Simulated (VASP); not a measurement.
# K2Se: lattice, stiffness and zone-centre modes

What lattice, stiffness and vibrations does K2Se have at one level of theory? The starting structure is a measured crystal structure from the Crystallography Open Database. All runs use LDA.

Method: Kohn-Sham DFT with plane waves and PAW; LDA, in VASP 6.6.1.

## Step 1: Starting point

Symmetry: Fm-3m, No. 225, cubic system. The conventional cell has a = 7.676 Å, b = 7.676 Å, c = 7.676 Å, α = 90.00°, β = 90.00°, γ = 90.00°. Nearest to Se lie 8 K at 3.32 Å. K has 4 Se at 3.32 Å nearest. Farther neighbours and most contacts between anions are not listed.

## Step 2: Relaxation

This run starts from the cell of an earlier relaxation, which isn't shown; the restart sets up the plane waves anew.

INCAR

```
SYSTEM = K2Se
PREC = Accurate
ENCUT = 500
EDIFF = 1E-07
NELM = 100
ISMEAR = 0
SIGMA = 0.03
LREAL = .FALSE.
ALGO = Normal
GGA = CA
NBANDS = 18
LORBIT = 11
LWAVE = .FALSE.
LCHARG = .FALSE.
KPAR = 4
IBRION = 2
NSW = 50
ISIF = 3
EDIFFG = -0.002
```

POSCAR

```
K2Se
1.0
    0.0000000000      3.7319750847      3.7319750847
    3.7319750847      0.0000000000      3.7319750847
    3.7319750847      3.7319750847      0.0000000000
Se K
1 2
Direct
    0.0000000000      0.0000000000      0.0000000000
    0.7500000000      0.7500000000      0.7500000000
    0.2500000000      0.2500000000      0.2500000000
```

KPOINTS

```
Automatic mesh
0
Gamma
6 6 6
0 0 0
```

The projector-augmented-wave data sets are Se and K_sv (LDA family, release 64).

On the command line:

```bash
mpirun -np 4 vasp_std
```

The program printed:

```text
[banner, memory and clock lines left out]
running    4 mpi-ranks, on    1 nodes
 distrk:  each k-point on    1 cores,    4 groups
 distr:  one band on    1 cores,    1 groups

 POSCAR found type information on POSCAR SeK
 POSCAR found :  2 types and       3 ions
 LDA part: xc-table for (Slater(with rela. corr.)+CA(PZ))
 , standard interpolation
 POSCAR, INCAR and KPOINTS ok, starting setup
 FFT: planning ... GRIDC
 FFT: planning ... GRID_SOFT
 FFT: planning ... GRID
 WAVECAR not read
 entering main loop
       N       E                     dE             d eps       ncg     rms          rms(c)
DAV:   1     0.164523759124E+03    0.16452E+03   -0.10819E+04   576   0.113E+03
DAV:   2     0.293635627938E+01   -0.16159E+03   -0.15797E+03   614   0.345E+02
DAV:   3    -0.106321493420E+02   -0.13569E+02   -0.13529E+02  1062   0.734E+01
DAV:   4    -0.109404078808E+02   -0.30826E+00   -0.30804E+00   816   0.105E+01
DAV:   5    -0.109535870779E+02   -0.13179E-01   -0.13178E-01   936   0.147E+00    0.566E+00
DAV:   6    -0.100126523173E+02    0.94093E+00   -0.23158E+00   718   0.627E+00    0.459E+00
DAV:   7    -0.990939395936E+01    0.10326E+00   -0.90269E-01   734   0.318E+00    0.313E+00
DAV:   8    -0.992488161758E+01   -0.15488E-01   -0.31495E-01   650   0.245E+00    0.144E+00
DAV:   9    -0.990311898527E+01    0.21763E-01   -0.91655E-02   656   0.108E+00    0.386E-01
DAV:  10    -0.990393036770E+01   -0.81138E-03   -0.85881E-03   788   0.383E-01    0.984E-02
DAV:  11    -0.990402567216E+01   -0.95304E-04   -0.35838E-04   694   0.777E-02    0.113E-01
DAV:  12    -0.990404271577E+01   -0.17044E-04   -0.63413E-05   826   0.346E-02    0.529E-02
DAV:  13    -0.990402393593E+01    0.18780E-04   -0.12683E-04   778   0.463E-02    0.817E-03
DAV:  14    -0.990402486697E+01   -0.93103E-06   -0.88797E-06   800   0.154E-02    0.692E-03
DAV:  15    -0.990402468360E+01    0.18337E-06   -0.14702E-06   590   0.392E-03    0.273E-03
DAV:  16    -0.990402466410E+01    0.19502E-07   -0.11292E-07   566   0.173E-03
   1 F= -.99040247E+01 E0= -.99040247E+01  d E =-.990402E+01
 curvature:   0.00 expect dE= 0.000E+00 dE for cont linesearch  0.000E+00
 trial: gam= 0.00000 g(F)=  0.185E-50 g(S)=  0.209E-06 ort = 0.000E+00 (trialstep = 0.100E+01)
 search vector abs. value=  0.209E-06
 reached required accuracy - stopping structural energy minimisation
```

The job ended after 28 s (4 MPI ranks of AMD EPYC 7R13 (Zen 3), shared host; peak memory 0.71 GiB; 1.8 min of CPU time).

The logs omit lines about the potential files and the build; timing stands in the text.

Parts of OUTCAR (step 2):

```text
ion  position               nearest neighbor table
   1  0.000  0.000  0.000-   2 3.23   2 3.23   2 3.23   2 3.23   3 3.23   3 3.23   3 3.23   3 3.23

  LATTYP: Found a face centered cubic cell.
 ALAT       =     7.4639501694

 Subroutine GETGRP returns: Found 48 space group operations
 (whereof 48 operations were pure point group operations)

The static configuration has the point symmetry O_h .

 Found     16 irreducible k-points:

   k-points           NKPTS =     16   k-points in BZ     NKDIM =     16   number of bands    NBANDS=     18

   dimension x,y,z NGX =    40 NGY =   40 NGZ =   40
   dimension x,y,z NGXF=    80 NGYF=   80 NGZF=   80

   ENCUT  =  500.0 eV  36.75 Ry    6.06 a.u.   9.62  9.62  9.62*2*pi/ulx,y,z

   NELECT =      24.0000    total number of electrons

 k-points in reciprocal lattice and weights: Automatic mesh
   0.00000000  0.00000000  0.00000000       0.005
   0.16666667  0.00000000  0.00000000       0.037
   0.33333333  0.00000000  0.00000000       0.037
   0.50000000  0.00000000  0.00000000       0.019
   0.16666667  0.16666667  0.00000000       0.028
   0.33333333  0.16666667  0.00000000       0.111
   0.50000000  0.16666667  0.00000000       0.111
  -0.33333333  0.16666667  0.00000000       0.111
  -0.16666667  0.16666667  0.00000000       0.056
[...]
-0.33333333  0.33333333  0.16666667       0.111
  -0.33333333  0.50000000  0.16666667       0.056

 average (electrostatic) potential at core
       1 -62.2542       2 -36.2876       3 -36.2876

 E-fermi :  -0.4001

 k-point     1 :       0.0000    0.0000    0.0000
  band No.  band energies     occupation
    ...
      8     -12.9901      2.00000
      9     -10.7127      2.00000
     10      -0.8028      2.00000
     11      -0.8028      2.00000
     12      -0.8028      2.00000
     13       1.4929      0.00000
     14       4.5639      0.00000
     15       4.5639      0.00000
     16       6.8523      0.00000
     17       6.8523      0.00000
    ...

 k-point     2 :       0.1667    0.0000    0.0000
  band No.  band energies     occupation
    ...
      8     -13.0084      2.00000
      9     -10.6435      2.00000
     10      -1.0330      2.00000
     11      -0.7657      2.00000
     12      -0.7657      2.00000
     13       2.1130      0.00000
     14       4.5993      0.00000
     15       4.5993      0.00000
     16       6.1773      0.00000
     17       6.8977      0.00000
    ...

 k-point     3 :       0.3333    0.0000    0.0000
  band No.  band energies     occupation
    ...
      8     -13.0566      2.00000
      9     -10.5171      2.00000
     10      -1.2772      2.00000
     11      -0.6907      2.00000
     12      -0.6907      2.00000
     13       3.1897      0.00000
     14       4.7505      0.00000
     15       4.7505      0.00000
     16       5.0739      0.00000
     17       6.5960      0.00000
    ...

  Total        0.0020814      0.0020814      0.0020814      0.0000000      0.0000000      0.0000000
  in kB        0.0320796      0.0320796      0.0320796      0.0000000      0.0000000      0.0000000
  external PRESSURE =       0.0320796 kB  Pullay stress =       0.0000000 kB

  energy-cutoff  :      500.00
  volume of cell :      103.96
      direct lattice vectors                 reciprocal lattice vectors
     0.000000000  3.731975085  3.731975085    -0.133977315  0.133977315  0.133977315
     3.731975085  0.000000000  3.731975085     0.133977315 -0.133977315  0.133977315
     3.731975085  3.731975085  0.000000000     0.133977315  0.133977315 -0.133977315

 POSITION                                       TOTAL-FORCE (eV/Angst)
 -----------------------------------------------------------------------------------
      0.00000      0.00000      0.00000        -0.000000      0.000000     -0.000000
      5.59796      5.59796      5.59796         0.000000      0.000000      0.000000
      1.86599      1.86599      1.86599         0.000000     -0.000000     -0.000000
 -----------------------------------------------------------------------------------
    total drift:                               -0.000000     -0.000000      0.000000

  FREE ENERGIE OF THE ION-ELECTRON SYSTEM (eV)
  ---------------------------------------------------
  free  energy   TOTEN  =        -9.9040246641 eV

  energy  without entropy=       -9.9040246641  energy(sigma->0) =       -9.90402466

 reached required accuracy - stopping structural energy minimisation

 total charge
# of ion       s       p       d       tot
------------------------------------------
    1        1.437   2.426   0.001   3.864
    2        1.968   5.560   0.040   7.568
    3        1.968   5.560   0.040   7.568
--------------------------------------------------
tot          5.372  13.546   0.081  18.999

[... 3 further parts left out ...]
```

The run keeps the 48 symmetry operations of its start, so it cannot find a distortion of lower symmetry.

The relaxed cell holds 34.652 Å³ an atom, with a = 7.464 Å (-2.8 % against the database cell). Pressures at 0.985 and 1.015 times this volume, from two more relaxations that aren't shown, give a bulk modulus of 20.7 GPa.

## Step 3: Elastic constants

INCAR

```
SYSTEM = K2Se
PREC = Accurate
ENCUT = 700
EDIFF = 1E-08
NELM = 100
ISMEAR = 0
SIGMA = 0.03
LREAL = .FALSE.
ALGO = Normal
GGA = CA
NBANDS = 18
LORBIT = 11
LWAVE = .FALSE.
LCHARG = .FALSE.
KPAR = 4
IBRION = 6
NFREE = 2
POTIM = 0.015
ISIF = 3
NSW = 1
```

POSCAR is that of step 2.

KPOINTS is that of step 2.

On the command line:

```bash
mpirun -np 4 vasp_std
```

The program printed:

```text
[... set-up lines as in an earlier step ...]
 entering main loop
       N       E                     dE             d eps       ncg     rms          rms(c)
DAV:   1     0.199074694104E+03    0.19907E+03   -0.12797E+04   576   0.147E+03
DAV:   2     0.715697332803E+01   -0.19192E+03   -0.18419E+03   590   0.385E+02
DAV:   3    -0.104560737784E+02   -0.17613E+02   -0.17558E+02  1014   0.875E+01
DAV:   4    -0.109306961121E+02   -0.47462E+00   -0.47412E+00   834   0.141E+01
[...]
DAV:  15    -0.990427870793E+01    0.18539E-06   -0.12151E-06   790   0.376E-03    0.283E-03
DAV:  16    -0.990427867672E+01    0.31212E-07   -0.12347E-07   712   0.162E-03    0.839E-04
DAV:  17    -0.990427867346E+01    0.32608E-08   -0.30884E-08   578   0.728E-04
   1 F= -.99042787E+01 E0= -.99042787E+01  d E =-.809357E-19
[... from here on, the cycles between the ionic steps are left out ...]
   2 F= -.99019937E+01 E0= -.99019937E+01  d E =-.808182E-12
   3 F= -.99015744E+01 E0= -.99015744E+01  d E =-.530446E-28
   4 F= -.99019937E+01 E0= -.99019937E+01  d E =-.205421E-29
   5 F= -.99015744E+01 E0= -.99015744E+01  d E =-.531502E-28
   6 F= -.99019936E+01 E0= -.99019936E+01  d E =-.215244E-30
   7 F= -.99015744E+01 E0= -.99015744E+01  d E =-.531653E-28
   8 F= -.99033095E+01 E0= -.99033095E+01  d E =-.874130E-18
   9 F= -.99033095E+01 E0= -.99033095E+01  d E =-.687941E-18
  10 F= -.99033095E+01 E0= -.99033095E+01  d E =-.272638E-17
  11 F= -.99033095E+01 E0= -.99033095E+01  d E =-.380927E-18
  12 F= -.99033095E+01 E0= -.99033095E+01  d E =-.839975E-18
  13 F= -.99033095E+01 E0= -.99033095E+01  d E =-.894443E-18
  14 F= -.99039889E+01 E0= -.99039889E+01  d E =-.937509E-19
  15 F= -.99039889E+01 E0= -.99039889E+01  d E =-.923022E-19
  16 F= -.99040750E+01 E0= -.99040750E+01  d E =-.207357E-19
  17 F= -.99040750E+01 E0= -.99040750E+01  d E =-.109873E-19
 Finite differences progress:
  Degree of freedom:   8/  8
  Displacement:        2/  2
  Total:              16/ 16
```

Wall time 19 min (4 MPI ranks); peak memory 1.9 GiB; 76 min of CPU time.

From OUTCAR (step 3):

```text
  Total        0.0125846      0.0127513      0.0127513      0.0000000     -0.0280165      0.0000000
  in kB        0.1939567      0.1965254      0.1965254      0.0000000     -0.4317957      0.0000000
  external PRESSURE =       0.1956692 kB  Pullay stress =       0.0000000 kB

 POSITION                                       TOTAL-FORCE (eV/Angst)
 -----------------------------------------------------------------------------------
      0.00000      0.00000      0.00000        -0.019281      0.000000      0.000000
      5.58296      5.59796      5.59796         0.027026     -0.000000     -0.000000
      1.86599      1.86599      1.86599        -0.007745     -0.000000     -0.000000
 -----------------------------------------------------------------------------------
    total drift:                               -0.000070     -0.000000     -0.000000

  FREE ENERGIE OF THE ION-ELECTRON SYSTEM (eV)
  ---------------------------------------------------
  free  energy   TOTEN  =        -9.9040750396 eV

  energy  without entropy=       -9.9040750396  energy(sigma->0) =       -9.90407504

[... 1 part as in an earlier step ...]

[... 2 further parts left out ...]
[key lines of the parts left out:]
E-fermi :  -0.3949
```

The last energy, forces and stress in OUTCAR belong to the last displaced cell, not to that of POSCAR.

The elastic tensor has C11 = 34.1, C12 = 13.8, C44 = 8.7 GPa; its Hill averages are a bulk modulus of 20.6 and a shear modulus of 9.3 GPa.

## Step 4: Modes of the relaxed cell

INCAR

```
SYSTEM = K2Se
PREC = Accurate
ENCUT = 500
EDIFF = 1E-08
NELM = 100
ISMEAR = 0
SIGMA = 0.03
LREAL = .FALSE.
ALGO = Normal
GGA = CA
NBANDS = 18
LORBIT = 11
LWAVE = .FALSE.
LCHARG = .FALSE.
KPAR = 4
IBRION = 8
LEPSILON = .TRUE.
LPEAD = .TRUE.
ISIF = 2
```

POSCAR is that of step 3.

KPOINTS

```
Automatic mesh
0
Gamma
10 10 10
0 0 0
```

On the command line:

```bash
mpirun -np 4 vasp_std
```

The program printed:

```text
[... set-up lines as in an earlier step ...]
 entering main loop
       N       E                     dE             d eps       ncg     rms          rms(c)
DAV:   1     0.158138051195E+03    0.15814E+03   -0.10688E+04  1692   0.112E+03
DAV:   2     0.304549163086E+01   -0.15509E+03   -0.15062E+03  1790   0.333E+02
DAV:   3    -0.105787521315E+02   -0.13624E+02   -0.13579E+02  3012   0.737E+01
DAV:   4    -0.109407183488E+02   -0.36197E+00   -0.36176E+00  2416   0.110E+01
[...]
DAV:  15    -0.990404420456E+01   -0.40910E-07   -0.66197E-07  2402   0.318E-03    0.335E-03
DAV:  16    -0.990404410397E+01    0.10059E-06   -0.38929E-07  1674   0.216E-03    0.900E-04
DAV:  17    -0.990404410392E+01    0.54570E-10   -0.47269E-08  1680   0.977E-04
   1 F= -.99040441E+01 E0= -.99040441E+01  d E =-.779655E-19
 Linear response reoptimize wavefunctions to high precision
DAV:   1    -0.990404410422E+01   -0.30241E-09   -0.40976E-09  2016   0.336E-04
DAV:   2    -0.990404410427E+01   -0.53660E-10   -0.31251E-10  1178   0.951E-05
 Linear response to external field (no local field effect), progress :
[...]
RMM:  14    -0.910307998294E-01    0.10770E-08   -0.29608E-08  9187   0.825E-05    0.275E-06
 first order change of Fermi-energy  -0.13372E-02
 force on displaced ion       1 direction 1 :  -2.586   0.000   0.000
 Born effective charge ion    1 direction 1 :  -1.864   0.000   0.000
 Linear response progress:
  Degree of freedom:   2/  2
       N       E                     dE             d eps       ncg     rms          rms(c)
RMM:   1    -0.317988424820E+00   -0.31799E+00    0.24480E-01  9066   0.446E+00
RMM:   2    -0.311656288595E+00    0.63321E-02   -0.43221E-02 11719   0.121E+00    0.800E-02
RMM:   3    -0.313425831863E+00   -0.17695E-02   -0.47641E-03 13392   0.339E-01    0.465E-02
RMM:   4    -0.313536468172E+00   -0.11064E-03   -0.30239E-04 14876   0.751E-02    0.245E-02
[...]
RMM:  14    -0.313561424656E+00   -0.24955E-07   -0.83649E-08 16181   0.339E-04    0.232E-05
RMM:  15    -0.313561436573E+00   -0.11917E-07   -0.14173E-07 15843   0.312E-04    0.276E-05
RMM:  16    -0.313561428950E+00    0.76228E-08   -0.58800E-08 14896   0.296E-04    0.280E-05
 first order change of Fermi-energy   0.48396E+00
 force on displaced ion       2 direction 1 :  -1.806   0.000   0.000
 Born effective charge ion    2 direction 1 :   0.932   0.000   0.000
 Born effective charges drift removed
 Linear response finished
```

Elapsed: 23 min, on 4 MPI ranks; peak memory 3.8 GiB.

From OUTCAR (step 4):

```text
  Total        0.0010111      0.0010111      0.0010111      0.0000000      0.0000000      0.0000000
  in kB        0.0155838      0.0155838      0.0155838      0.0000000      0.0000000      0.0000000
  external PRESSURE =       0.0155838 kB  Pullay stress =       0.0000000 kB

 POSITION                                       TOTAL-FORCE (eV/Angst)
 -----------------------------------------------------------------------------------
      0.00000      0.00000      0.00000         0.000000     -0.000000      0.000000
      5.59796      5.59796      5.59796        -0.000000      0.000000      0.000000
      1.86599      1.86599      1.86599         0.000000     -0.000000     -0.000000
 -----------------------------------------------------------------------------------
    total drift:                               -0.000000     -0.000000      0.000000

 MACROSCOPIC STATIC DIELECTRIC TENSOR (including local field effects in DFT)
 ------------------------------------------------------
           3.429695     0.000000    -0.000000
           0.000000     3.429695    -0.000000
           0.000000     0.000000     3.429695
 ------------------------------------------------------

 MACROSCOPIC STATIC DIELECTRIC TENSOR IONIC CONTRIBUTION
 ------------------------------------------------------
           2.341466    -0.000000     0.000000
          -0.000000     2.341466    -0.000000
          -0.000000    -0.000000     2.341466
 ------------------------------------------------------

[... 1 part as in an earlier step ...]

[... 1 further part left out ...]
```

The zone-centre modes at 34.652 Å³ an atom are T1u 133.7, T2g 127.1 cm⁻¹.

[end of part 1 of 2]

[Lines on the potential files, build, host, timing and source positions are cut from VASP's logs without a mark.]

[Logs are printed without paths, hosts, clocks, repeated set-up lines and the standing remarks that a program may print on its own settings, such as how far it seeks lower states.]

[Hosts, paths, dates, database ids (printed as entryN), source tags and the programs' standing remarks are cut or masked in the printed files.]
